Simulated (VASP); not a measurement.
# CeZn: equation of state with PBE

CeZn:

```
Ce Zn
1.0
     3.70000    0.00000    0.00000
     0.00000    3.70000    0.00000
     0.00000    0.00000    3.70000
Ce Zn
1 1
Direct
  0.50000 0.50000 0.50000
  0.00000 0.00000 0.00000
```

```yaml
Program: VASP 6.6.1
Task: equation of state
Functional: PBE
Potentials_or_basis: VASP PAW PBE potentials, release 64 (Ce, Zn)
Cutoff: 520 eV
k_mesh: 7 × 7 × 7
Occupations: fermi-dirac, width 0.05 eV
Spin: collinear spin, ferromagnetic start
Starting_moments: "[1.0, 0.0] μB"
```

| Item | Value |
| --- | --- |
| Equilibrium volume | outside the volumes run |

Energy against volume, from the lowest point:
| volume (Å³/atom) | energy (meV/atom) |
| --- | --- |
| 23.807 | 0.00 |
| 24.313 | 4.44 |
| 24.820 | 9.81 |
| 25.327 | 16.76 |
| 25.833 | 25.68 |
| 26.340 | 36.67 |
| 26.846 | 49.59 |

All runs of the series together: 4.2 min on 1 thread of AMD EPYC 9R45 (Zen 5), with other jobs on the host.

Caveat: the magnetic or orbital state may not be the lowest; without U or exact exchange the f levels are misplaced, which can shift volumes. The state reached can hang on the start; a lower one may exist.
